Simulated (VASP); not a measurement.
# Li (Im-3m) in VASP: a series of runs, part 2 of 2

VASP 6.6.1.

## 3. Single point, RPBE

This run uses another cell than the first one, of 21.04 Å³/atom, 1.051 times its volume.

File INCAR:

```
  PREC = Accurate
  ENCUT = 520
  EDIFF = 1E-6
  ISMEAR = -1
  SIGMA = 0.05
  LREAL = False
  LASPH = True
  NELM = 60
  ALGO = Normal
  ISIF = 2
  LWAVE = False
  LCHARG = False
  GGA = RP
  NBANDS = 8
```

File KPOINTS:

```
regular mesh
0
Gamma
  11 11 11
```

File POSCAR:

```
Li
1.0
   -1.7390589309      1.7390589309      1.7390589309
    1.7390589309     -1.7390589309      1.7390589309
    1.7390589309      1.7390589309     -1.7390589309
Li
1
Direct
    0.0000000000      0.0000000000      0.0000000000
```

Potentials or basis: VASP PAW PBE potentials, release 64 (Li_sv).

Started as:

```bash
cat potpaw_PBE.64/Li_sv/POTCAR > POTCAR
mpirun -np 1 vasp_std > vasp.out
```

OUTCAR:

```text
PREC = Accurate
   ENCUT = 520
   EDIFF = 1E-6
   ISMEAR = -1
   LREAL = False
   LASPH = True
   NELM = 60
   ISIF = 2
   GGA = RP

 ion  position               nearest neighbor table
   1  0.000  0.000  0.000-

  LATTYP: Found a body centered cubic cell.
 ALAT       =     3.4781178618

  Lattice vectors:

 A1 = (  -1.7390589309,   1.7390589309,   1.7390589309)
 A2 = (   1.7390589309,  -1.7390589309,   1.7390589309)
 A3 = (   1.7390589309,   1.7390589309,  -1.7390589309)

Analysis of symmetry for initial positions (statically):
=====================================================================
 Subroutine PRICEL returns:
 Original cell was already a primitive cell.

 Routine SETGRP: Setting up the symmetry group for a
 body centered cubic supercell.

 Subroutine GETGRP returns: Found 48 space group operations
 (whereof 48 operations were pure point group operations)
 out of a pool of 48 trial point group operations.

The static configuration has the point symmetry O_h .

Analysis of symmetry for dynamics (positions and initial velocities):
=====================================================================
 Subroutine PRICEL returns:
 Original cell was already a primitive cell.

 Routine SETGRP: Setting up the symmetry group for a
 body centered cubic supercell.

 Subroutine GETGRP returns: Found 48 space group operations
 (whereof 48 operations were pure point group operations)
 out of a pool of 48 trial point group operations.

The dynamic configuration has the point symmetry O_h .

 Subroutine INISYM returns: Found 48 space group operations
 (whereof 48 operations are pure point group operations),
 and found     1 'primitive' translations

----------------------------------------------------------------------------------------

                                     Primitive cell

  volume of cell :      21.0379

  direct lattice vectors                    reciprocal lattice vectors
    -1.739058931  1.739058931  1.739058931     0.000000000  0.287511821  0.287511821
     1.739058931 -1.739058931  1.739058931     0.287511821  0.000000000  0.287511821
     1.739058931  1.739058931 -1.739058931     0.287511821  0.287511821  0.000000000

  length of vectors
     3.012138426  3.012138426  3.012138426     0.406603117  0.406603117  0.406603117

  position of ions in fractional coordinates (direct lattice)
     0.000000000  0.000000000  0.000000000

  ion indices of the primitive-cell ions
   primitive index   ion index
                 1           1

----------------------------------------------------------------------------------------

 KPOINTS: regular mesh

Automatic generation of k-mesh.
 Grid dimensions read from file:
 generate k-points for:   11   11   11

 Generating k-lattice:

  Cartesian coordinates                     Fractional coordinates (reciprocal lattice)
     0.000000000  0.026137438  0.026137438     0.090909091  0.000000000  0.000000000
     0.026137438  0.000000000  0.026137438     0.000000000  0.090909091  0.000000000
     0.026137438  0.026137438  0.000000000     0.000000000  0.000000000  0.090909091

  Length of vectors
     0.036963920  0.036963920  0.036963920

  Shift w.r.t. Gamma in fractional coordinates (k-lattice)
     0.000000000  0.000000000  0.000000000

 Subroutine IBZKPT returns following result:
 ===========================================

 Found     56 irreducible k-points:

 Following reciprocal coordinates:
            Coordinates               Weight
  0.000000  0.000000  0.000000      1.000000
  0.090909  0.000000  0.000000     12.000000
  0.181818  0.000000  0.000000     12.000000
  0.272727  0.000000  0.000000     12.000000
  0.363636  0.000000  0.000000     12.000000
  0.454545  0.000000  0.000000     12.000000
[... 16 lines left out ...]
  0.272727  0.181818  0.090909     48.000000
  0.363636  0.181818  0.090909     24.000000
 [... further k-points ...]
   k-points           NKPTS =     56   k-points in BZ     NKDIM =     56   number of bands    NBANDS=      8
   number of dos      NEDOS =    301   number of ions     NIONS =      1
   total plane-waves  NPLWV =  13824
   dimension x,y,z NGX =    24 NGY =   24 NGZ =   24
   dimension x,y,z NGXF=    48 NGYF=   48 NGZF=   48
   ions per type =               1
   NGX,Y,Z   is equivalent  to a cutoff of  13.25, 13.25, 13.25 a.u.
   NGXF,Y,Z  is equivalent  to a cutoff of  26.49, 26.49, 26.49 a.u.
 SYSTEM =  unknown system
   PREC   = accura    normal or accurate (medium, high low for compatibility)
   ISTART =      0    job   : 0-new  1-cont  2-samecut
   ICHARG =      2    charge: 1-file 2-atom 10-const
   ISPIN  =      1    spin polarized calculation?
   LNONCOLLINEAR =      F non collinear calculations
   LSORBIT =      F    spin-orbit coupling
   LASPH  =      T    aspherical Exc in radial PAW
   ENCUT  =  520.0 eV  38.22 Ry    6.18 a.u.   5.60  5.60  5.60*2*pi/ulx,y,z
   NELM   =     60;   NELMIN=  2; NELMDL= -5     # of ELM steps
   EDIFF  = 0.1E-05   stopping-criterion for ELM
   LREAL  =      F    real-space projection
   EDIFFG = 0.1E-04   stopping-criterion for IOM
   NSW    =      0    number of steps for IOM
   IBRION =     -1    ionic relax: 0-MD 1-quasi-New 2-CG
   NFREE  =      0    steps in history (QN), initial steepest desc. (CG)
   ISIF   =      2    stress and relaxation
   ISYM   =      2    0-nonsym 1-usesym 2-fastsym
   POTIM  = 0.5000    time-step for ionic-motion
   TEBEG  =    0.0;   TEEND  =   0.0 temperature during run
   PSTRESS=    0.0 pullay stress
   NELECT =       3.0000    total number of electrons
   NUPDOWN=      -1.0000    fix difference up-down
   EMIN   =  10.00;   EMAX   =-10.00  energy-range for DOS
   EFERMI =   0.00;   METHOD = LEGACY
   ISMEAR =    -1;   SIGMA  =   0.05  broadening in eV -4-tet -1-fermi 0-gaus
   EFERMI_NEDOS =   21; number of points for ismear=-14 and -15
   IALGO  =     38    algorithm
   IMIX   =      4    mixing-type and parameters
     AMIX     =   0.40;   BMIX     =  1.00
     AMIX_MAG =   1.60;   BMIX_MAG =  1.00
  volume/ion in A,a.u.               =      21.04       141.97
  Fermi-wavevector in a.u.,A,eV,Ry     =   0.855292  1.616267  9.952988  0.731524
  Thomas-Fermi vector in A             =   1.972019
   LORBIT       =      0    0 simple, 1 ext, 2 COOP (PROOUT), +10 PAW based schemes
   GGA     = RP    functional components
   LHFCALC =     F    Hartree Fock is set to
   AEXX    =    0.0000 exact exchange contribution
   IVDW    =     0    specifies the selected vdW correction
   LEPSILON=     F    determine dielectric tensor
   LRPA    =     F    only Hartree local field effects (RPA)
 non-spin polarized calculation
  energy-cutoff  :      520.00
  volume of cell :       21.04
 maximum number of plane-waves:       583
   NGX = 11   NGY = 11   NGZ = 11

 number of electron       2.9999991 magnetization

 Free energy of the ion-electron system (eV)
  ---------------------------------------------------
  ext. energy  EPLUGINS =         0.00000000
  ---------------------------------------------------
  free energy    TOTEN  =        -1.81661134 eV

  energy without entropy =       -1.81290228  energy(sigma->0) =       -1.81475681

 E-fermi :   0.6039     XC(G=0):  -6.9205

 val. band max:        0.6021336540   @ k =   0.4545   0.0000   0.0000
 cond. band min:       0.7722733170   @ k =   0.1818   0.1818   0.1818
 fundamental gap:      0.1701396630
 Fermi energy:         0.6039391443

 k-point     1 :       0.0000    0.0000    0.0000
  band No.  band energies     occupation
      1     -46.2019      2.00000
      2      -2.9368      2.00000
      3      15.0433      0.00000
      4      15.0433      0.00000
      5      15.0434      0.00000
      6      19.4889      0.00000
      7      19.4889      0.00000
      8      19.4889      0.00000

 k-point     2 :       0.0909    0.0000    0.0000
  band No.  band energies     occupation
      1     -46.2007      2.00000
      2      -2.7825      2.00000
      3      13.9332      0.00000
      4      14.3087      0.00000
      5      14.7607      0.00000
      6      17.8224      0.00000
      7      17.9714      0.00000
      8      19.4804      0.00000
[... 221 lines left out ...]
 k-point    23 :       0.2727    0.1818    0.0909
  band No.  band energies     occupation
      1     -46.1859      2.00000
      2       0.8856      0.00713
      3       5.0276      0.00000
      4       7.4146      0.00000
      5       9.8393      0.00000
      6      19.6615      0.00000
      7      20.2591      0.00000
      8      23.1264      0.00000

 k-point    24 :       0.3636    0.1818    0.0909
  band No.  band energies     occupation
      1     -46.1850      2.00000
      2       1.8058      0.00000
      3       3.7810      0.00000
      4       7.1911      0.00000
      5       9.7091      0.00000
      6      19.6942      0.00000
      7      20.6653      0.00000
      8      23.9377      0.00000

 [... further k-points ...]
[... 5 lines left out ...]
  --------------------------------------------------------------------------------------
  -------------------------------------------------------------------------------------
  Total       -0.0097621     -0.0097621     -0.0097621      0.0000000     -0.0000000      0.0000000
  in kB       -0.7434501     -0.7434501     -0.7434501      0.0000000     -0.0000000      0.0000000
  external PRESSURE =      -0.7434501 kB  Pullay stress =       0.0000000 kB

 VOLUME and BASIS-vectors are now :
 -----------------------------------------------------------------------------
  energy-cutoff  :      520.00
  volume of cell :       21.04
      direct lattice vectors                 reciprocal lattice vectors
    -1.739058931  1.739058931  1.739058931     0.000000000  0.287511821  0.287511821
     1.739058931 -1.739058931  1.739058931     0.287511821  0.000000000  0.287511821
     1.739058931  1.739058931 -1.739058931     0.287511821  0.287511821  0.000000000

 POSITION                                       TOTAL-FORCE (eV/Angst)
 -----------------------------------------------------------------------------------
      0.00000      0.00000      0.00000         0.000000      0.000000     -0.000000
 -----------------------------------------------------------------------------------
    total drift:                                0.000000      0.000000     -0.000000

  FREE ENERGIE OF THE ION-ELECTRON SYSTEM (eV)
  ---------------------------------------------------
  free  energy   TOTEN  =        -1.8166113416 eV

  energy  without entropy=       -1.8129022770  energy(sigma->0) =       -1.81475681
```

OSZICAR:

```text
N       E                     dE             d eps       ncg     rms          rms(c)
DAV:   1     0.252830070308E-01    0.25283E-01   -0.71024E+02   904   0.261E+02
DAV:   2    -0.179678460298E+01   -0.18221E+01   -0.17853E+01  1320   0.349E+01
DAV:   3    -0.181805620424E+01   -0.21272E-01   -0.21116E-01   992   0.301E+00
DAV:   4    -0.181864840858E+01   -0.59220E-03   -0.59167E-03  1272   0.370E-01
DAV:   5    -0.181866334487E+01   -0.14936E-04   -0.14936E-04  1088   0.345E-02    0.190E-01
DAV:   6    -0.181726867139E+01    0.13947E-02   -0.19929E-04  1256   0.853E-02    0.115E-01
DAV:   7    -0.181662727209E+01    0.64140E-03   -0.54713E-04  1368   0.130E-01    0.217E-02
DAV:   8    -0.181661757243E+01    0.96997E-05   -0.16763E-06   952   0.101E-02    0.144E-03
DAV:   9    -0.181661295180E+01    0.46206E-05   -0.14956E-07   880   0.302E-03    0.328E-04
DAV:  10    -0.181661161279E+01    0.13390E-05   -0.15234E-08   488   0.907E-04    0.101E-04
DAV:  11    -0.181661134165E+01    0.27114E-06   -0.28497E-09   496   0.433E-04
   1 F= -.18166113E+01 E0= -.18147568E+01  d E =-.370906E-02
```

Run time: 4 s. Hardware: 1 thread of Intel Xeon Platinum 8488C (Sapphire Rapids), shared host; peak memory 0.13 GiB.

Results:

```yaml
Free_energy: -1.8166 eV
Band_gap_on_the_k_mesh: none (metal or under the smearing width)
```

Levels at points of the mesh, in eV from the Fermi level:
| k point | band 1 | band 2 | band 3 | band 4 | band 5 | band 6 | band 7 |
| --- | --- | --- | --- | --- | --- | --- | --- |
| (0.00, 0.00, 0.00) | -46.81 | -3.54 | 14.44 | 14.44 | 14.44 | 18.88 | 18.88 |

Caveat: the cutoff is under 1.25 times the usual one of these potentials, so pressure, stress and relaxed cells hold a basis-set (Pulay) error; the PAW data sets were made with another functional, which shifts forces and pressure a little.

## 4. Single point, revPBE

This run uses another cell than the first one, of 21.11 Å³/atom, 1.054 times its volume.

File INCAR:

```
SYSTEM = Li
ALGO     = Fast           ! electronic algorithm
EDIFF    = 1E-6           ! SCF threshold, eV
ENCUT    = 520            ! plane-wave cutoff, eV
GGA      = RE             ! functional
ISIF     = 2              ! what is computed and relaxed
ISMEAR   = -1             ! smearing method
LASPH    = .True.         ! aspherical terms in the spheres
LCHARG   = .False.        ! write CHGCAR
LREAL    = .False.        ! projectors in reciprocal space
LWAVE    = .False.        ! write WAVECAR
NBANDS   = 8              ! bands
NELM     = 100            ! most SCF steps
PREC     = Accurate       ! precision mode
SIGMA    = 0.05           ! smearing width, eV
```

File KPOINTS:

```
k-points
0
Gamma
  11 11 11
  0 0 0
```

File POSCAR:

```
Li
1.0
   -1.7411540015      1.7411540015      1.7411540015
    1.7411540015     -1.7411540015      1.7411540015
    1.7411540015      1.7411540015     -1.7411540015
Li
1
Direct
    0.0000000000      0.0000000000      0.0000000000
```

Potentials or basis: VASP PAW PBE potentials, release 64 (Li_sv).

Started as:

```bash
cat potpaw_PBE.64/Li_sv/POTCAR > POTCAR
mpirun -np 1 vasp_std > vasp.out
```

OUTCAR:

```text
SYSTEM = Li
   EDIFF = 1E-6
   ENCUT = 520
   GGA = RE
   ISIF = 2
   ISMEAR = -1
   LASPH = .True.
   LREAL = .False.
   NELM = 100
   PREC = Accurate

 ion  position               nearest neighbor table
   1  0.000  0.000  0.000-

  LATTYP: Found a body centered cubic cell.
 ALAT       =     3.4823080030

  Lattice vectors:

 A1 = (  -1.7411540015,   1.7411540015,   1.7411540015)
 A2 = (   1.7411540015,  -1.7411540015,   1.7411540015)
 A3 = (   1.7411540015,   1.7411540015,  -1.7411540015)

Analysis of symmetry for initial positions (statically):
=====================================================================
 Subroutine PRICEL returns:
 Original cell was already a primitive cell.

 Routine SETGRP: Setting up the symmetry group for a
 body centered cubic supercell.

 Subroutine GETGRP returns: Found 48 space group operations
 (whereof 48 operations were pure point group operations)
 out of a pool of 48 trial point group operations.

The static configuration has the point symmetry O_h .

Analysis of symmetry for dynamics (positions and initial velocities):
=====================================================================
 Subroutine PRICEL returns:
[... 153 lines left out ...]

  energy without entropy =       -1.81010744  energy(sigma->0) =       -1.81195292

 E-fermi :   0.6063     XC(G=0):  -6.8657

 val. band max:        0.5661261857   @ k =  -0.3636   0.4545   0.0909
 cond. band min:       0.6068515763   @ k =   0.4545   0.0000   0.0000
 fundamental gap:      0.0407253907
 Fermi energy:         0.6063255017

 k-point     1 :       0.0000    0.0000    0.0000
  band No.  band energies     occupation
      1     -46.1663      2.00000
      2      -2.9400      2.00000
      3      14.9922      0.00000
      4      14.9922      0.00000
      5      14.9922      0.00000
      6      19.4550      0.00000
      7      19.4553      0.00000
      8      19.4553      0.00000
[... 243 lines left out ...]
 k-point    24 :       0.3636    0.1818    0.0909
  band No.  band energies     occupation
      1     -46.1495      2.00000
      2       1.8095      0.00000
      3       3.7732      0.00000
      4       7.1770      0.00000
      5       9.6863      0.00000
      6      19.6326      0.00000
      7      20.5872      0.00000
      8      23.8522      0.00000

 [... further k-points ...]
[... 5 lines left out ...]
  --------------------------------------------------------------------------------------
  -------------------------------------------------------------------------------------
  Total       -0.0143478     -0.0143478     -0.0143478      0.0000000      0.0000000      0.0000000
  in kB       -1.0887414     -1.0887414     -1.0887414      0.0000000      0.0000000      0.0000000
  external PRESSURE =      -1.0887414 kB  Pullay stress =       0.0000000 kB

 VOLUME and BASIS-vectors are now :
 -----------------------------------------------------------------------------
  energy-cutoff  :      520.00
  volume of cell :       21.11
      direct lattice vectors                 reciprocal lattice vectors
    -1.741154001  1.741154001  1.741154001     0.000000000  0.287165868  0.287165868
     1.741154001 -1.741154001  1.741154001     0.287165868  0.000000000  0.287165868
     1.741154001  1.741154001 -1.741154001     0.287165868  0.287165868  0.000000000

 POSITION                                       TOTAL-FORCE (eV/Angst)
 -----------------------------------------------------------------------------------
      0.00000      0.00000      0.00000         0.000000      0.000000      0.000000
 -----------------------------------------------------------------------------------
    total drift:                               -0.000000      0.000000      0.000000

  FREE ENERGIE OF THE ION-ELECTRON SYSTEM (eV)
  ---------------------------------------------------
  free  energy   TOTEN  =        -1.8137983939 eV

  energy  without entropy=       -1.8101074445  energy(sigma->0) =       -1.81195292
```

OSZICAR:

```text
N       E                     dE             d eps       ncg     rms          rms(c)
DAV:   1     0.282308845813E-01    0.28231E-01   -0.74628E+02   912   0.273E+02
DAV:   2    -0.179718147196E+01   -0.18254E+01   -0.17780E+01  1296   0.347E+01
DAV:   3    -0.181495202857E+01   -0.17771E-01   -0.17764E-01  1008   0.281E+00
DAV:   4    -0.181517517340E+01   -0.22314E-03   -0.22314E-03  1328   0.278E-01
DAV:   5    -0.181517639368E+01   -0.12203E-05   -0.12202E-05  1064   0.160E-02    0.204E-01
RMM:   6    -0.181420367442E+01    0.97272E-03   -0.87711E-05  1207   0.658E-02    0.126E-01
RMM:   7    -0.181378369807E+01    0.41998E-03   -0.54057E-04  1371   0.144E-01    0.203E-02
RMM:   8    -0.181379103687E+01   -0.73388E-05   -0.65026E-05  1367   0.551E-02    0.467E-03
RMM:   9    -0.181379260066E+01   -0.15638E-05   -0.32768E-05  1369   0.346E-02    0.250E-03
RMM:  10    -0.181379124035E+01    0.13603E-05   -0.11191E-05  1252   0.177E-02    0.355E-03
RMM:  11    -0.181378857667E+01    0.26637E-05   -0.38797E-06  1115   0.980E-03    0.689E-03
RMM:  12    -0.181378981845E+01   -0.12418E-05   -0.14253E-06   978   0.604E-03    0.519E-03
RMM:  13    -0.181379783323E+01   -0.80148E-05   -0.99992E-07  1224   0.835E-03    0.539E-03
RMM:  14    -0.181379839387E+01   -0.56064E-06   -0.16212E-07   795   0.393E-03
   1 F= -.18137984E+01 E0= -.18119529E+01  d E =-.369095E-02
```

stdout:

```text
POSCAR found type information on POSCAR Li
 POSCAR found :  1 types and       1 ions
 scaLAPACK will be used
 -----------------------------------------------------------------------------
|                                                                             |
|                                                                             |
|     You enforced a specific xc type in the INCAR file but a different       |
|     I HOPE YOU KNOW WHAT YOU ARE DOING!                                     |
|                                                                             |
 -----------------------------------------------------------------------------

 LDA part: xc-table for (Slater+PW92), standard interpolation
 POSCAR, INCAR and KPOINTS ok, starting setup
 FFT: planning ... GRIDC
 FFT: planning ... GRID_SOFT
 FFT: planning ... GRID
 WAVECAR not read
 entering main loop
WARNING in EDDRMM: call to ZHEGV failed, returncode =   8  4      7
```

Run time: 6 s. Hardware: 1 thread of Intel Xeon Platinum 8488C (Sapphire Rapids), shared host; peak memory 0.13 GiB.

Results:

| Item | Value |
| --- | --- |
| Free energy | -1.8138 eV |
| Band gap on the k mesh | none (metal or under the smearing width) |

Caveat: the cutoff is under 1.25 times the usual one of these potentials, so pressure, stress and relaxed cells hold a basis-set (Pulay) error; the PAW data sets were made with another functional, which shifts forces and pressure a little.

## 5. Summary

| level | cell | gap on the mesh (eV) |
| --- | --- | --- |
| BLYP | Im-3m, 20.02 Å³/atom | none |
| RPBE | Im-3m, 21.04 Å³/atom | none |
| revPBE | Im-3m, 21.11 Å³/atom | none |

Alike in all rows: task single point; potentials or basis VASP PAW PBE potentials, release 64 (Li_sv); no spin polarisation; k mesh 11 × 11 × 11; cutoff (eV) 520; smearing fermi-dirac 0.05 eV.

Every run on the cell as given and a fine mesh finds a metal.

Caveats: the cutoff is under 1.25 times the usual one of these potentials, so pressure, stress and relaxed cells hold a basis-set (Pulay) error; the PAW data sets were made with another functional, which shifts forces and pressure a little.

Absolute energies hang on the potentials; compare differences alone.
